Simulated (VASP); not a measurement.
# A VASP study of Cu2O (Cuprite) (PBEsol): structure first, properties next, part 6 of 7

What structure and properties does PBEsol give Cu2O (Cuprite), and how near are they to the measured ones? The start is a cell from a database of measured crystal structures.

VASP 6.6.1, plane waves and PAW; the level of theory is named at each step.

So far. Step 9 (Field gradients at the nuclei (PBEsol)): The largest gradient, -73.70 V/Å², sits on Cu1 and like sites; times the quadrupole moment of a nucleus that has one, it gives the coupling that NMR and NQR see. Step 10 (Core levels (PBEsol)): Atoms of one element give levels within 0.1 eV of each other. The relaxed cell has a = 4.233 Å (conventional setting).

### 11. A semilocal run for the hybrid's start

Level of this step: PBEsol; plane waves and PAW (Cu, O) (VASP).

A hybrid converges badly from random orbitals, so a cheap semilocal run writes a WAVECAR on the same mesh first.

INCAR reads:

```
SYSTEM = Cu2O
PREC = Accurate
ENCUT = 520
EDIFF = 1E-05
NELM = 100
ISMEAR = 0
SIGMA = 0.05
LREAL = .FALSE.
ALGO = Normal
GGA = PS
NBANDS = 34
LASPH = .TRUE.
LORBIT = 11
LWAVE = .TRUE.
LCHARG = .FALSE.
KPAR = 2
NCORE = 2
```

POSCAR reads:

```
Cu2O
1.0
    4.2328119204      0.0000000000      0.0000000000
    0.0000000000      4.2328119204      0.0000000000
    0.0000000000      0.0000000000      4.2328119204
Cu O
4 2
Direct
    0.2500000000      0.2500000000      0.2500000000
    0.2500000000      0.7500000000      0.7500000000
    0.7500000000      0.7500000000      0.2500000000
    0.7500000000      0.2500000000      0.7500000000
    0.0000000000      0.0000000000      0.0000000000
    0.5000000000      0.5000000000      0.5000000000
```

KPOINTS reads:

```
Automatic mesh
0
Gamma
3 3 3
0 0 0
```

Potentials, in the order of the species: Cu and O (PBE family, release 64).

Command:

```console
$ mpirun -np 4 vasp_std
```

Output:

```text
[banner, memory and clock lines left out]
running    4 mpi-ranks, on    1 nodes
 distrk:  each k-point on    2 cores,    2 groups
 distr:  one band on    2 cores,    1 groups

 POSCAR found type information on POSCAR CuO
 POSCAR found :  2 types and       6 ions
 [... a notice as in an earlier step ...]

 LDA part: xc-table for (Slater+PW92), standard interpolation
 POSCAR, INCAR and KPOINTS ok, starting setup
 FFT: planning ... GRIDC
 FFT: planning ... GRID_SOFT
 FFT: planning ... GRID
 WAVECAR not read
 entering main loop
       N       E                     dE             d eps       ncg     rms          rms(c)
DAV:   1     0.524786543980E+03    0.52479E+03   -0.25135E+04   272   0.257E+03
DAV:   2     0.548605969794E+02   -0.46993E+03   -0.45615E+03   272   0.469E+02
DAV:   3    -0.306559914665E+02   -0.85517E+02   -0.82991E+02   378   0.220E+02
DAV:   4    -0.361991764172E+02   -0.55432E+01   -0.54638E+01   410   0.646E+01
DAV:   5    -0.362652261525E+02   -0.66050E-01   -0.65932E-01   390   0.839E+00    0.196E+01
DAV:   6    -0.340017187660E+02    0.22635E+01   -0.74711E+01   348   0.161E+02    0.137E+01
DAV:   7    -0.298643497712E+02    0.41374E+01   -0.17089E+01   346   0.101E+02    0.325E+00
DAV:   8    -0.299662750755E+02   -0.10193E+00   -0.21483E+00   374   0.990E+00    0.156E+00
DAV:   9    -0.299402917936E+02    0.25983E-01   -0.12672E-01   382   0.484E+00    0.873E-01
DAV:  10    -0.299284081044E+02    0.11884E-01   -0.69066E-02   380   0.489E+00    0.285E-01
DAV:  11    -0.299270364137E+02    0.13717E-02   -0.77999E-03   388   0.114E+00    0.701E-02
DAV:  12    -0.299269737433E+02    0.62670E-04   -0.86346E-04   342   0.298E-01    0.373E-02
DAV:  13    -0.299269674894E+02    0.62539E-05   -0.27475E-04   362   0.231E-01    0.162E-02
DAV:  14    -0.299269629032E+02    0.45862E-05   -0.24954E-05   190   0.118E-01
   1 F= -.29926963E+02 E0= -.29926963E+02  d E =-.201565E-10
 writing wavefunctions
```

It took 4.8 s on 4 MPI ranks of Intel Xeon 6975P-C (Granite Rapids), shared host; peak memory 0.59 GiB; 9.2 s of CPU time.

From OUTCAR (step 11):

```text
   k-points           NKPTS =      4   k-points in BZ     NKDIM =      4   number of bands    NBANDS=     34

   NELECT =      56.0000    total number of electrons

 E-fermi :   5.0562

 k-point     1 :       0.0000    0.0000    0.0000
  band No.  band energies     occupation
    ...
     24       3.2200      2.00000
     25       3.2200      2.00000
     26       4.8391      2.00000
     27       4.8391      2.00000
     28       4.8391      2.00000
     29       5.3883      0.00000
     30       5.9391      0.00000
     31       5.9391      0.00000
     32      12.8537      0.00000
     33      12.8537      0.00000
    ...

  Total        0.1680822      0.1680822      0.1680822      0.0000000     -0.0000000     -0.0000000
  in kB        3.5509576      3.5509576      3.5509576      0.0000000     -0.0000000     -0.0000000
  external PRESSURE =       3.5509576 kB  Pullay stress =       0.0000000 kB

 POSITION                                       TOTAL-FORCE (eV/Angst)
 -----------------------------------------------------------------------------------
      1.05820      1.05820      1.05820        -0.000000      0.000000     -0.000000
      1.05820      3.17461      3.17461        -0.000000      0.000000     -0.000000
      3.17461      3.17461      1.05820         0.000000     -0.000000      0.000000
      3.17461      1.05820      3.17461        -0.000000      0.000000      0.000000
      0.00000      0.00000      0.00000         0.000000     -0.000000     -0.000000
      2.11641      2.11641      2.11641         0.000000     -0.000000     -0.000000
 -----------------------------------------------------------------------------------
    total drift:                               -0.000000      0.000000      0.000000

  FREE ENERGIE OF THE ION-ELECTRON SYSTEM (eV)
  ---------------------------------------------------
  free  energy   TOTEN  =       -29.9269629032 eV

  energy  without entropy=      -29.9269629032  energy(sigma->0) =      -29.92696290

[... 7 parts as in an earlier step ...]

[... 7 further parts left out ...]
```

Numbers from this step:

- SCF cycles: 14
- irreducible k-points: 4
- free energy (TOTEN): -29.93 eV
- Fermi energy: 5.056 eV
- pressure: 0.3551 GPa
- gap on the k-mesh: 0.5492 eV
- least direct gap on the k-mesh: 0.5492 eV

The run ends at a pressure of 0.36 GPa.

### 12. Band structure (HSE06)

This step: HSE06; plane waves and PAW (Cu, O) (VASP 6.6.1).

HSE06 mixes in a quarter of exact exchange at short range, at far higher cost; in semiconductors this cures much of the gap error, while metals seldom gain.

INCAR reads:

```
SYSTEM = Cu2O
PREC = Accurate
ENCUT = 520
EDIFF = 1E-06
NELM = 100
ISMEAR = 0
SIGMA = 0.05
LREAL = .FALSE.
ALGO = Normal
LHFCALC = .TRUE.
AEXX = 0.25
GGA = PE
HFSCREEN = 0.2
LASPH = .TRUE.
NBANDS = 34
PRECFOCK = Fast
LORBIT = 11
LWAVE = .FALSE.
LCHARG = .FALSE.
KPAR = 2
```

POSCAR is that of step 11.

KPOINTS is that of step 11.

KPOINTS_OPT reads:

```
Line mode
6
Line-mode
Reciprocal
  0.00000000   0.00000000   0.00000000 GAMMA
  0.00000000   0.50000000   0.00000000 X

  0.00000000   0.50000000   0.00000000 X
  0.50000000   0.50000000   0.00000000 M

  0.50000000   0.50000000   0.00000000 M
  0.00000000   0.00000000   0.00000000 GAMMA

  0.00000000   0.00000000   0.00000000 GAMMA
  0.50000000   0.50000000   0.50000000 R

  0.50000000   0.50000000   0.50000000 R
  0.00000000   0.50000000   0.00000000 X

  0.50000000   0.50000000   0.00000000 M
  0.50000000   0.50000000   0.50000000 R
```

The WAVECAR or CHGCAR of an earlier step is read.

Command:

```console
$ mpirun -np 4 vasp_std
```

Output:

```text
[banner, memory and clock lines left out]
running    4 mpi-ranks, on    1 nodes
 distrk:  each k-point on    2 cores,    2 groups
 distr:  one band on    1 cores,    2 groups

 POSCAR found type information on POSCAR CuO
 POSCAR found :  2 types and       6 ions
 LDA part: xc-table for (Slater+PW92), standard interpolation
 found WAVECAR, reading the header
 POSCAR, INCAR and KPOINTS ok, starting setup
 FFT: planning ... GRIDC
 FFT: planning ... GRID_SOFT
 FFT: planning ... GRID
 reading WAVECAR
 the WAVECAR file was read successfully
 initial charge from wavefunction
 entering main loop
       N       E                     dE             d eps       ncg     rms          rms(c)
DAV:   1    -0.321044205471E+02   -0.32104E+02   -0.37758E+00   368   0.430E+01    0.473E+00
DAV:   2    -0.315981343566E+02    0.50629E+00   -0.27679E+00   350   0.355E+01    0.698E-01
DAV:   3    -0.316653349642E+02   -0.67201E-01   -0.13014E-01   416   0.467E+00    0.706E-01
DAV:   4    -0.316590448314E+02    0.62901E-02   -0.62363E-02   370   0.521E+00    0.346E-01
DAV:   5    -0.316589339283E+02    0.11090E-03   -0.38493E-03   372   0.118E+00    0.186E-01
DAV:   6    -0.316588717002E+02    0.62228E-04   -0.18678E-03   412   0.693E-01    0.963E-02
DAV:   7    -0.316588187366E+02    0.52964E-04   -0.23277E-04   362   0.327E-01    0.559E-02
DAV:   8    -0.316588014868E+02    0.17250E-04   -0.74065E-05   412   0.106E-01    0.355E-02
DAV:   9    -0.316587989825E+02    0.25042E-05   -0.13736E-05   340   0.597E-02    0.224E-02
DAV:  10    -0.316587971873E+02    0.17952E-05   -0.14696E-06   186   0.192E-02    0.132E-02
DAV:  11    -0.316587969550E+02    0.23229E-06   -0.31227E-06   212   0.226E-02
   1 F= -.31658797E+02 E0= -.31658797E+02  d E =-.599071E-19
 Start KPOINTS_OPT (optional k-point list driver)
k-point batch [1-4\36]
       N       E                     dE             ncg
DAV:   1     0.236916864593E+04    0.86827E+03      272
DAV:   2     0.206240305856E+03   -0.21629E+04      272
DAV:   3    -0.152061189912E+03   -0.35830E+03      366
DAV:   4    -0.187037084718E+03   -0.34976E+02      394
DAV:   5    -0.188056644589E+03   -0.10196E+01      414
DAV:   6    -0.188070608258E+03   -0.13964E-01      416
DAV:   7    -0.188070981622E+03   -0.37336E-03      424
DAV:   8    -0.188070992054E+03   -0.10432E-04      280
DAV:   9    -0.188070992227E+03   -0.17246E-06      240
[...]
k-point batch [33-36\36]
       N       E                     dE             ncg
DAV:   1     0.237963324481E+04   -0.53767E+04      272
DAV:   2     0.175779000352E+03   -0.22039E+04      272
DAV:   3    -0.161412563049E+03   -0.33719E+03      364
DAV:   4    -0.195422862964E+03   -0.34010E+02      386
DAV:   5    -0.196498042917E+03   -0.10752E+01      358
DAV:   6    -0.196513243394E+03   -0.15200E-01      358
DAV:   7    -0.196513571289E+03   -0.32789E-03      342
DAV:   8    -0.196513582408E+03   -0.11119E-04      286
DAV:   9    -0.196513582891E+03   -0.48285E-06      222
```

Elapsed: 5.9 min, on 4 MPI ranks; peak memory 1.1 GiB.

Parts of OUTCAR (step 12):

```text
   k-points           NKPTS =      4   k-points in BZ     NKDIM =     27   number of bands    NBANDS=     34

   NELECT =      56.0000    total number of electrons

  exchange ACFDT corr.  =         0.00000000  see jH, gK, PRB 81, 115126

 E-fermi :   4.2854

 k-point     1 :       0.0000    0.0000    0.0000
  band No.  band energies     occupation
    ...
     24       1.6593      2.00000
     25       1.6593      2.00000
     26       3.9751      2.00000
     27       3.9751      2.00000
     28       3.9752      2.00000
     29       6.0846      0.00000
     30       6.4380      0.00000
     31       6.4380      0.00000
     32      14.2135      0.00000
     33      14.2135      0.00000
    ...

 POSITION                                       TOTAL-FORCE (eV/Angst)
 -----------------------------------------------------------------------------------
      1.05820      1.05820      1.05820         0.000000     -0.000000     -0.000000
      1.05820      3.17461      3.17461         0.000000     -0.000000      0.000000
      3.17461      3.17461      1.05820         0.000000      0.000000     -0.000000
      3.17461      1.05820      3.17461         0.000000     -0.000000      0.000000
      0.00000      0.00000      0.00000        -0.000000     -0.000000     -0.000000
      2.11641      2.11641      2.11641        -0.000000     -0.000000      0.000000
 -----------------------------------------------------------------------------------
    total drift:                               -0.000032      0.000047     -0.000020

  FREE ENERGIE OF THE ION-ELECTRON SYSTEM (eV)
  ---------------------------------------------------
  free  energy   TOTEN  =       -31.6587969550 eV

  energy  without entropy=      -31.6587969550  energy(sigma->0) =      -31.65879696

[... 8 parts as in an earlier step ...]

[... 6 further parts left out ...]
```

The k-mesh is coarse for exact exchange; levels may shift by about 0.1 eV on a finer one.

This step gave:

| Quantity | Value |
| --- | --- |
| SCF cycles | 11 |
| free energy (TOTEN) | -31.66 eV |
| Fermi energy | 4.285 eV |
| least gap on mesh and path | 2.109 eV |
| least direct gap on mesh and path | 2.109 eV |

The electronic bands at the labelled points (eV, zero at the valence-band top; v1 is the highest filled band, c1 the lowest empty one):

```csv
point,v4,v3,v2,v1,c1,c2,c3,c4
Γ,-2.32,0.00,0.00,0.00,2.11,2.46,2.46,10.24
0.40 of the way,-2.34,-1.14,-0.09,-0.09,2.48,3.08,3.65,9.33
X,-1.77,-1.77,-0.33,-0.33,3.91,3.91,5.67,5.67
0.40 of the way,-1.81,-1.81,-0.47,-0.47,3.90,3.90,5.51,5.51
M,-1.79,-1.79,-0.71,-0.71,3.41,3.41,5.58,5.58
0.60 of the way,-2.20,-1.29,-0.54,-0.17,2.80,3.69,4.20,7.90
Γ,-2.32,0.00,0.00,0.00,2.11,2.46,2.46,10.24
0.60 of the way,-1.77,-1.05,-1.05,-0.60,3.80,4.62,4.62,5.95
R,-0.92,-0.78,-0.78,-0.78,3.83,3.83,3.83,6.91
0.60 of the way,-1.94,-1.63,-0.61,-0.54,3.89,4.36,4.74,6.12
X,-1.77,-1.77,-0.33,-0.33,3.91,3.91,5.67,5.67
jump to M,-1.79,-1.79,-0.71,-0.71,3.41,3.41,5.58,5.58
0.40 of the way,-1.43,-1.43,-0.76,-0.75,3.08,4.79,5.06,5.06
R,-0.92,-0.78,-0.78,-0.78,3.83,3.83,3.83,6.91
```

Of the projections kept (Cu, O), the largest for each band there; the rest of the weight can lie on other orbitals:

```csv
point,v4,v3,v2,v1,c1,c2,c3,c4
Γ,Cu 1.00,Cu 0.86,Cu 0.86,Cu 0.86,Cu 0.85,Cu 1.00,Cu 1.00,Cu 0.64
X,Cu 0.79,Cu 0.79,Cu 0.86,Cu 0.86,Cu 0.65,Cu 0.65,Cu 1.00,Cu 1.00
M,Cu 0.79,Cu 0.79,Cu 0.86,Cu 0.86,Cu 0.89,Cu 0.89,Cu 0.53,Cu 0.53
Γ,Cu 1.00,Cu 0.86,Cu 0.86,Cu 0.86,Cu 0.85,Cu 1.00,Cu 1.00,Cu 0.64
R,Cu 0.98,Cu 0.91,Cu 0.91,Cu 0.91,Cu 0.57,Cu 0.57,Cu 0.57,Cu 0.66
X,Cu 0.79,Cu 0.79,Cu 0.86,Cu 0.86,Cu 0.65,Cu 0.65,Cu 1.00,Cu 1.00
```

The gap moves by +1.56 eV against PBEsol, which ran on another mesh.

(Continued in part 7 of 7.)

[Lines on the potential files, build, host, timing and source positions are cut from VASP's logs without a mark.]

[Logs are printed without paths, hosts, clocks, repeated set-up lines and the standing remarks that a program may print on its own settings, such as how far it seeks lower states.]

[Hosts, paths, dates, database ids (printed as entryN), source tags and the programs' standing remarks are cut or masked in the printed files.]

[A measured line is paired with the nearest computed mode of its activity, which favours agreement.]

[In band tables of VASP the shares of atoms and orbitals are scaled to a sum of 1 inside the atoms' spheres.]
